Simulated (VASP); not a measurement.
Input of a VASP 6.6.1 run:

The input INCAR:

```
SYSTEM = Cs4Cd2Cl7
PREC = Accurate
ENCUT = 520
EDIFF = 1E-6
ISMEAR = -1
SIGMA = 0.05
LREAL = .False.
LASPH = .True.
NELM = 100
ALGO = Fast
ISIF = 2
LWAVE = .False.
LCHARG = .False.
GGA = PE
NBANDS = 66
```

Contents of KPOINTS:

```
Automatic mesh
0
Gamma
  3 3 1
  0 0 0
```

Contents of POSCAR:

```
Cs4Cd2Cl7
1.0
    0.0000000000      5.2076860000      0.0000000000
    5.2076860000      0.0000000000      0.0000000000
    5.2076860000      5.2076860000    -16.7121200000
Cs Cd Cl
4 2 7
Direct
    0.4063893060      0.3433257880      0.1393857272
    0.5680304129      0.6737403194      0.3476772546
    0.2600074944      0.3657469726      0.6528895197
    0.6854006366      0.6220546514      0.8606781785
    0.0513243351     -0.0195658837      0.0002791986
   -0.0804150560     -0.0188326180      0.5000724624
    0.1413931141      0.1795350067      0.3351010524
    0.8978485389      0.8233868682      0.1569633296
    0.5519249871     -0.0183978012      0.0000524170
    0.0491033095      0.4806028277      0.0000457752
    0.2112970300      0.1367938822      0.8435568916
    0.8079718155      0.8469182881      0.6651398506
    0.8265239714      0.4773550698      0.5004462031
```

Potentials or basis: VASP PAW PBE potentials, release 64 (Cs_sv, Cd, Cl).

Launch:

```sh
$ cat potpaw_PBE.64/Cs_sv/POTCAR potpaw_PBE.64/Cd/POTCAR potpaw_PBE.64/Cl/POTCAR > POTCAR
$ mpirun -np 1 vasp_std > vasp.out
```

(1) What does it give for the band gap on the k mesh?

(2) Estimate the largest force.

(3) Predict the pressure.

## Answers

(1) none (metal or under the smearing width).

(2) 0.168 eV/Å.

(3) 2.0 GPa.

Caveat: the k mesh is coarse (spacing up to 0.42 Å⁻¹), so the values aren't converged; an odd number of electrons without spin polarisation forces a metal; a magnetic or distorted state may lie lower.

Time and hardware: the PBE single point behind this (13 atoms in its input) took 2.1 min on one MPI rank of Intel Xeon 6975P-C (Granite Rapids). The host was shared, so the time is rough.
